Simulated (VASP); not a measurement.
Set up this calculation in VASP 6.6.1, as the native input.

- Task: relaxation of cell and atoms
- Functional: PBEsol
- Potentials or basis: VASP PAW PBE potentials, release 64 (Sn_d, As)
- Cutoff: 520 eV
- k mesh: 10 × 10 × 10
- Occupations: gaussian, width 0.02 eV
- Spin: no spin polarisation
- Further INCAR settings: ALGO = Normal; EDIFF = 1e-07; IBRION = 2; EDIFFG = -0.002; NSW = 80; ISIF = 3

The structure of SnAs lies in POSCAR:

```
SnAs
1.0
    0.0000000000      2.8405000000      2.8405000000
    2.8405000000      0.0000000000      2.8405000000
    2.8405000000      2.8405000000      0.0000000000
Sn As
1 1
Direct
    0.0000000000      0.0000000000      0.0000000000
    0.5000000000      0.5000000000      0.5000000000
```

These files were run (other wordings do the same):

INCAR

```
SYSTEM = SnAs
PREC     = Accurate       ! precision mode
ENCUT    = 520            ! plane-wave cutoff, eV
EDIFF    = 1E-7           ! SCF threshold, eV
ISMEAR   = 0              ! smearing method
SIGMA    = 0.02           ! smearing width, eV
LREAL    = .False.        ! projectors in reciprocal space
LASPH    = .True.         ! aspherical terms in the spheres
NELM     = 60             ! most SCF steps
ALGO     = Normal         ! electronic algorithm
ISIF     = 3              ! what is computed and relaxed
LWAVE    = .False.        ! write WAVECAR
LCHARG   = .False.        ! write CHGCAR
GGA      = PS             ! functional
IBRION   = 2              ! ionic algorithm
NSW      = 80             ! ionic steps
EDIFFG   = -0.002         ! ionic threshold
KPAR     = 4
```

KPOINTS

```
Automatic mesh
0
Gamma
  10 10 10
  0 0 0
```

Potentials or basis: VASP PAW PBE potentials, release 64 (Sn_d, As).

The run is started by

```sh
$ cat potpaw_PBE.64/Sn_d/POTCAR potpaw_PBE.64/As/POTCAR > POTCAR
$ mpirun -np 4 vasp_std > vasp.out
```

Results of the run:

```json
{
 "Relaxed volume": "23.35 Å³/atom",
 "Relaxed cell": "a = 4.042 Å, b = 4.042 Å, c = 4.042 Å, α = 60.00°, β = 60.00°, γ = 60.00°",
 "Space group after relaxing (to 0.05 Å)": "Fm-3m (No. 225)",
 "Energy gained by relaxing": "2.0 meV/atom",
 "Ionic steps": "16",
 "Pressure after relaxing": "0.0 GPa",
 "Band gap on the k mesh": "none (metal or under the smearing width)"
}
```

Caveat: the PAW data sets were made with another functional, which shifts forces and pressure a little.

It took 99 s on 4 MPI ranks on Intel(R) Xeon(R) Platinum 8259CL CPU @ 2.50GHz (Skylake/Cascade Lake) (shared host), peak memory 0.18 GiB a rank.
